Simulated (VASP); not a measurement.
# CsRb3 (I4/mmm) in VASP: notebook

The runs below take CsRb3 through single point, with PBEsol.

Everything below comes from runs of VASP 6.6.1. Logs are shortened: lines on timing, memory, paths and dates and some standing lists are left out, and cuts for length are marked.

### 1 The cell of the first run

It takes space group I4/mmm (No. 139, tetragonal). The conventional cell has a = 7.798 Å, b = 7.798 Å, c = 15.182 Å, α = 90.00°, β = 90.00°, γ = 90.00°.

### 2 Single point, PBEsol (strained)

INCAR

```
SYSTEM = CsRb3
  ALGO = Fast
  EDIFF = 1E-6
  ENCUT = 520
  GGA = PS
  ISIF = 2
  ISMEAR = 0
  LASPH = .True.
  LCHARG = .False.
  LREAL = .False.
  LWAVE = .False.
  NBANDS = 26
  NELM = 60
  PREC = Accurate
  SIGMA = 0.1
```

KPOINTS

```
k-points
0
Gamma
  8 8 8
  0 0 0
```

POSCAR

```
CsRb3
1.0
   -3.8987645636      3.8987645636      7.5909669314
    3.8987645636     -3.8987645636      7.5909669314
    3.8987645636      3.8987645636     -7.5909669314
Cs Rb
1 3
Direct
    0.0000000000      0.0000000000      0.0000000000
    0.7500000000      0.2500000000      0.5000000000
    0.2500000000      0.7500000000      0.5000000000
    0.5000000000      0.5000000000      0.0000000000
```

Potentials or basis: VASP PAW PBE potentials, release 64 (Cs_sv, Rb_sv).

Run with:

```console
> cat potpaw_PBE.64/Cs_sv/POTCAR potpaw_PBE.64/Rb_sv/POTCAR > POTCAR
> mpirun -np 1 vasp_std > vasp.out
```

OUTCAR:

```text
SYSTEM = CsRb3
   EDIFF = 1E-6
   ENCUT = 520
   GGA = PS
   ISIF = 2
   ISMEAR = 0
   LASPH = .True.
   LREAL = .False.
   NELM = 60
   PREC = Accurate

 ion  position               nearest neighbor table
   1  0.000  0.000  0.000-
   2  0.750  0.250  0.500-   4 5.44   4 5.44   4 5.44   4 5.44   3 5.51   3 5.51   3 5.51   3 5.51

   3  0.250  0.750  0.500-   4 5.44   4 5.44   4 5.44   4 5.44   2 5.51   2 5.51   2 5.51   2 5.51

   4  0.500  0.500  0.000-   3 5.44   2 5.44   3 5.44   2 5.44   2 5.44   3 5.44   2 5.44   3 5.44

  LATTYP: Found a body centered tetragonal cell.
 ALAT       =     7.7975291272
 C/A-ratio  =     1.9470185510

  Lattice vectors:

 A1 = (  -3.8987645636,   3.8987645636,   7.5909669314)
 A2 = (   3.8987645636,  -3.8987645636,   7.5909669314)
 A3 = (   3.8987645636,   3.8987645636,  -7.5909669314)

Analysis of symmetry for initial positions (statically):
=====================================================================
 Subroutine PRICEL returns:
 Original cell was already a primitive cell.

 Routine SETGRP: Setting up the symmetry group for a
 body centered tetragonal supercell.

 Subroutine GETGRP returns: Found 16 space group operations
 (whereof 16 operations were pure point group operations)
 out of a pool of 16 trial point group operations.

The static configuration has the point symmetry D_4h.

Analysis of symmetry for dynamics (positions and initial velocities):
=====================================================================
 Subroutine PRICEL returns:
 Original cell was already a primitive cell.

 Routine SETGRP: Setting up the symmetry group for a
 body centered tetragonal supercell.

 Subroutine GETGRP returns: Found 16 space group operations
 (whereof 16 operations were pure point group operations)
 out of a pool of 16 trial point group operations.

The dynamic configuration has the point symmetry D_4h.

 Subroutine INISYM returns: Found 16 space group operations
 (whereof 16 operations are pure point group operations),
 and found     1 'primitive' translations

----------------------------------------------------------------------------------------

                                     Primitive cell

  volume of cell :     461.5419

  direct lattice vectors                    reciprocal lattice vectors
    -3.898764564  3.898764564  7.590966931     0.000000000  0.128245754  0.065867762
     3.898764564 -3.898764564  7.590966931     0.128245754  0.000000000  0.065867762
     3.898764564  3.898764564 -7.590966931     0.128245754  0.128245754  0.000000000

  length of vectors
     9.382084480  9.382084480  9.382084480     0.144171895  0.144171895  0.181366884

  position of ions in fractional coordinates (direct lattice)
     0.000000000  0.000000000  0.000000000
     0.750000000  0.250000000  0.500000000
     0.250000000  0.750000000  0.500000000
     0.500000000  0.500000000  0.000000000

  ion indices of the primitive-cell ions
   primitive index   ion index
                 1           1
                 2           2
                 3           3
                 4           4

----------------------------------------------------------------------------------------

 KPOINTS: k-points

Automatic generation of k-mesh.
 Grid dimensions read from file:
 generate k-points for:    8    8    8

 Generating k-lattice:

  Cartesian coordinates                     Fractional coordinates (reciprocal lattice)
     0.000000000  0.016030719  0.008233470     0.125000000 -0.000000000  0.000000000
     0.016030719  0.000000000  0.008233470    -0.000000000  0.125000000  0.000000000
     0.016030719  0.016030719  0.000000000     0.000000000  0.000000000  0.125000000

  Length of vectors
     0.018021487  0.018021487  0.022670861

  Shift w.r.t. Gamma in fractional coordinates (k-lattice)
     0.000000000  0.000000000  0.000000000

 Subroutine IBZKPT returns following result:
 ===========================================

 Found     59 irreducible k-points:

 Following reciprocal coordinates:
            Coordinates               Weight
  0.000000  0.000000  0.000000      1.000000
  0.125000  0.000000  0.000000      8.000000
  0.250000  0.000000  0.000000      8.000000
  0.375000  0.000000 -0.000000      8.000000
  0.500000  0.000000  0.000000      4.000000
  0.125000  0.125000  0.000000      8.000000
[... 16 lines left out ...]
  0.250000  0.125000  0.125000     16.000000
  0.375000  0.125000  0.125000      8.000000
 [... further k-points ...]
   k-points           NKPTS =     59   k-points in BZ     NKDIM =     59   number of bands    NBANDS=     26
   number of dos      NEDOS =    301   number of ions     NIONS =      4
   total plane-waves  NPLWV = 343000
   dimension x,y,z NGX =    70 NGY =   70 NGZ =   70
   dimension x,y,z NGXF=   140 NGYF=  140 NGZF=  140
   ions per type =               1   3
   NGX,Y,Z   is equivalent  to a cutoff of  12.40, 12.40, 12.40 a.u.
   NGXF,Y,Z  is equivalent  to a cutoff of  24.81, 24.81, 24.81 a.u.
 SYSTEM =  CsRb3
   PREC   = accura    normal or accurate (medium, high low for compatibility)
   ISTART =      0    job   : 0-new  1-cont  2-samecut
   ICHARG =      2    charge: 1-file 2-atom 10-const
   ISPIN  =      1    spin polarized calculation?
   LNONCOLLINEAR =      F non collinear calculations
   LSORBIT =      F    spin-orbit coupling
   LASPH  =      T    aspherical Exc in radial PAW
   ENCUT  =  520.0 eV  38.22 Ry    6.18 a.u.  17.44 17.44 17.44*2*pi/ulx,y,z
   NELM   =     60;   NELMIN=  2; NELMDL= -5     # of ELM steps
   EDIFF  = 0.1E-05   stopping-criterion for ELM
   LREAL  =      F    real-space projection
   EDIFFG = 0.1E-04   stopping-criterion for IOM
   NSW    =      0    number of steps for IOM
   IBRION =     -1    ionic relax: 0-MD 1-quasi-New 2-CG
   NFREE  =      0    steps in history (QN), initial steepest desc. (CG)
   ISIF   =      2    stress and relaxation
   ISYM   =      2    0-nonsym 1-usesym 2-fastsym
   POTIM  = 0.5000    time-step for ionic-motion
   TEBEG  =    0.0;   TEEND  =   0.0 temperature during run
   PSTRESS=    0.0 pullay stress
   NELECT =      36.0000    total number of electrons
   NUPDOWN=      -1.0000    fix difference up-down
   EMIN   =  10.00;   EMAX   =-10.00  energy-range for DOS
   EFERMI =   0.00;   METHOD = LEGACY
   ISMEAR =     0;   SIGMA  =   0.10  broadening in eV -4-tet -1-fermi 0-gaus
   EFERMI_NEDOS =   21; number of points for ismear=-14 and -15
   IALGO  =     68    algorithm
   IMIX   =      4    mixing-type and parameters
     AMIX     =   0.40;   BMIX     =  1.00
     AMIX_MAG =   1.60;   BMIX_MAG =  1.00
  volume/ion in A,a.u.               =     115.39       778.66
  Fermi-wavevector in a.u.,A,eV,Ry     =   0.699475  1.321815  6.656851  0.489265
  Thomas-Fermi vector in A             =   1.783364
   LORBIT       =      0    0 simple, 1 ext, 2 COOP (PROOUT), +10 PAW based schemes
   GGA     = PS    functional components
   LHFCALC =     F    Hartree Fock is set to
   AEXX    =    0.0000 exact exchange contribution
   IVDW    =     0    specifies the selected vdW correction
   LEPSILON=     F    determine dielectric tensor
   LRPA    =     F    only Hartree local field effects (RPA)
 non-spin polarized calculation
 RMM-DIIS sequential band-by-band and
 Gauss-broadening in eV      SIGMA  =   0.10
  energy-cutoff  :      520.00
  volume of cell :      461.54
 maximum number of plane-waves:     12473
 NGX is ok and might be reduce to    70
   NGX = 35   NGY = 35   NGZ = 35

 number of electron      36.0000001 magnetization

 Free energy of the ion-electron system (eV)
  ---------------------------------------------------
  ext. energy  EPLUGINS =         0.00000000
  ---------------------------------------------------
  free energy    TOTEN  =        -3.88602385 eV

  energy without entropy =       -3.86550133  energy(sigma->0) =       -3.87576259

 E-fermi :  -0.2882     XC(G=0):  -5.0910

 val. band max:       -0.3183833198   @ k =  -0.2500   0.3750   0.1250
 cond. band min:      -0.2773452698   @ k =   0.5000   0.5000   0.2500
 fundamental gap:      0.0410380500
 Fermi energy:        -0.2881510086

 k-point     1 :       0.0000    0.0000    0.0000
  band No.  band energies     occupation
      1     -29.2720      2.00000
      2     -29.2714      2.00000
      3     -29.2605      2.00000
      4     -24.1948      2.00000
      5     -13.3639      2.00000
      6     -13.3601      2.00000
[... 18 lines left out ...]
     25       1.1824      0.00000
     26       1.2840      0.00000

 k-point     2 :       0.1250    0.0000    0.0000
  band No.  band energies     occupation
      1     -29.2720      2.00000
      2     -29.2714      2.00000
      3     -29.2605      2.00000
      4     -24.1948      2.00000
      5     -13.3636      2.00000
      6     -13.3597      2.00000
[... 18 lines left out ...]
     25       1.1770      0.00000
     26       1.3094      0.00000

 k-point     3 :       0.2500    0.0000    0.0000
  band No.  band energies     occupation
      1     -29.2719      2.00000
      2     -29.2715      2.00000
      3     -29.2605      2.00000
      4     -24.1948      2.00000
      5     -13.3626      2.00000
      6     -13.3591      2.00000
[... 18 lines left out ...]
     25       1.3527      0.00000
     26       1.3978      0.00000

 k-point     4 :       0.3750    0.0000   -0.0000
  band No.  band energies     occupation
      1     -29.2718      2.00000
      2     -29.2716      2.00000
      3     -29.2605      2.00000
      4     -24.1948      2.00000
      5     -13.3617      2.00000
      6     -13.3581      2.00000
[... 18 lines left out ...]
     25       1.4123      0.00000
     26       1.7515      0.00000

 k-point     5 :       0.5000    0.0000    0.0000
  band No.  band energies     occupation
      1     -29.2717      2.00000
      2     -29.2717      2.00000
      3     -29.2605      2.00000
      4     -24.1947      2.00000
      5     -13.3617      2.00000
      6     -13.3560      2.00000
[... 18 lines left out ...]
     25       1.4744      0.00000
     26       1.8630      0.00000

 k-point     6 :       0.1250    0.1250    0.0000
  band No.  band energies     occupation
      1     -29.2720      2.00000
      2     -29.2714      2.00000
      3     -29.2605      2.00000
      4     -24.1948      2.00000
      5     -13.3633      2.00000
      6     -13.3607      2.00000
[... 427 lines left out ...]
 k-point    21 :       0.5000    0.5000    0.0000
  band No.  band energies     occupation
      1     -29.2717      2.00000
      2     -29.2717      2.00000
      3     -29.2605      2.00000
      4     -24.1947      2.00000
      5     -13.3667      2.00000
      6     -13.3635      2.00000
[... 18 lines left out ...]
     25       1.5820      0.00000
     26       1.7740      0.00000

 k-point    22 :       0.1250    0.1250    0.1250
  band No.  band energies     occupation
      1     -29.2719      2.00000
      2     -29.2715      2.00000
      3     -29.2605      2.00000
      4     -24.1948      2.00000
      5     -13.3644      2.00000
      6     -13.3597      2.00000
[... 18 lines left out ...]
     25       1.7522      0.00000
     26       1.7664      0.00000

 k-point    23 :       0.2500    0.1250    0.1250
  band No.  band energies     occupation
      1     -29.2718      2.00000
      2     -29.2716      2.00000
      3     -29.2605      2.00000
      4     -24.1948      2.00000
      5     -13.3641      2.00000
      6     -13.3605      2.00000
[... 18 lines left out ...]
     25       1.7230      0.00000
     26       1.8683      0.00000

 k-point    24 :       0.3750    0.1250    0.1250
  band No.  band energies     occupation
      1     -29.2717      2.00000
      2     -29.2717      2.00000
      3     -29.2605      2.00000
      4     -24.1948      2.00000
      5     -13.3635      2.00000
      6     -13.3607      2.00000
[... 18 lines left out ...]
     25       1.7583      0.00000
     26       1.9409      0.00000

 [... further k-points ...]

------------------------ aborting loop because EDIFF is reached ----------------------------------------

  FORCE on cell =-STRESS in cart. coord.  units (eV):
  Direction    XX          YY          ZZ          XY          YZ          ZX
  --------------------------------------------------------------------------------------
  -------------------------------------------------------------------------------------
  Total       -1.1796675     -1.1796675     -1.1523845      0.0000000      0.0000000      0.0000000
  in kB       -4.0950488     -4.0950488     -4.0003398      0.0000000      0.0000000      0.0000000
  external PRESSURE =      -4.0634791 kB  Pullay stress =       0.0000000 kB

 VOLUME and BASIS-vectors are now :
 -----------------------------------------------------------------------------
  energy-cutoff  :      520.00
  volume of cell :      461.54
      direct lattice vectors                 reciprocal lattice vectors
    -3.898764564  3.898764564  7.590966931     0.000000000  0.128245754  0.065867762
     3.898764564 -3.898764564  7.590966931     0.128245754  0.000000000  0.065867762
     3.898764564  3.898764564 -7.590966931     0.128245754  0.128245754  0.000000000

 POSITION                                       TOTAL-FORCE (eV/Angst)
 -----------------------------------------------------------------------------------
      0.00000      0.00000      0.00000         0.000000      0.000000      0.000000
      0.00000      3.89876      3.79548        -0.000000      0.000000     -0.000000
      3.89876      0.00000      3.79548         0.000000     -0.000000     -0.000000
      0.00000      0.00000      7.59097         0.000000      0.000000      0.000000
 -----------------------------------------------------------------------------------
    total drift:                               -0.000000     -0.000000      0.000000

  FREE ENERGIE OF THE ION-ELECTRON SYSTEM (eV)
  ---------------------------------------------------
  free  energy   TOTEN  =        -3.8860238548 eV

  energy  without entropy=       -3.8655013297  energy(sigma->0) =       -3.87576259
```

Run time: 10 min. Hardware: 1 thread of Intel Xeon 6975P-C (Granite Rapids), shared host; peak memory 1.1 GiB.

What came out:

* Free energy: -3.8860 eV
* Pressure: -0.4 GPa
* Band gap on the k mesh: zero (bands 18 and 19 overlap by 1.18 eV)

Caveat: the cell differs from its parent crystal (strained); the PAW data sets were made with another functional, which shifts forces and pressure a little; spin-orbit coupling is left out, which moves the levels of the heavy elements.

### 3 Single point, PBEsol (strained)

INCAR

```
PREC = Accurate
ENCUT = 520
EDIFF = 1E-6
ISMEAR = 0
SIGMA = 0.1
LREAL = F
LASPH = T
NELM = 60
ALGO = Fast
ISIF = 2
LWAVE = F
LCHARG = F
GGA = PS
NBANDS = 26
```

KPOINTS

```
Automatic mesh
0
Gamma
  8 8 8
```

POSCAR

```
CsRb3
1.0
   -3.9871137606      3.9871137606      7.3229658025
    3.9871137606     -3.9871137606      7.3229658025
    3.9871137606      3.9871137606     -7.3229658025
Cs Rb
1 3
Direct
    0.0000000000      0.0000000000      0.0000000000
    0.7500000000      0.2500000000      0.5000000000
    0.2500000000      0.7500000000      0.5000000000
    0.5000000000      0.5000000000      0.0000000000
```

Potentials or basis: VASP PAW PBE potentials, release 64 (Cs_sv, Rb_sv).

Run with:

```console
> cat potpaw_PBE.64/Cs_sv/POTCAR potpaw_PBE.64/Rb_sv/POTCAR > POTCAR
> mpirun -np 1 vasp_std > vasp.out
```

Run time: 9.1 min. Hardware: 1 thread of Intel Xeon 6975P-C (Granite Rapids), shared host; peak memory 1.1 GiB.

Results (log left out):

```yaml
Free_energy: -3.8739 eV
Pressure: -0.4 GPa
Band_gap_on_the_k_mesh: zero (bands 18 and 19 overlap by 1.23 eV)
```

Levels at points of the mesh, in eV from the Fermi level:
```
           k point  band 14  band 15  band 16  band 17  band 18  band 19  band 20  band 21  band 22  band 23
(0.00, 0.00, 0.00)   -10.69   -10.69   -10.69    -1.66     0.76     0.96     1.15     1.15     1.23     1.42
(0.50, 0.00, 0.00)   -10.69   -10.69   -10.69    -0.77    -0.76     0.55     0.68     1.17     1.33     1.44
(0.50, 0.50, 0.00)   -10.69   -10.69   -10.69    -0.34    -0.31     0.05     0.21     0.59     0.61     1.64
(0.50, 0.50, 0.50)   -10.69   -10.69   -10.69    -0.84    -0.83     0.42     0.61     1.06     1.06     1.69
```

Caveat: the cell differs from its parent crystal (strained); the PAW data sets were made with another functional, which shifts forces and pressure a little; spin-orbit coupling is left out, which moves the levels of the heavy elements.

The gap in the log of VASP goes by the Fermi energy; the results here count the filled bands.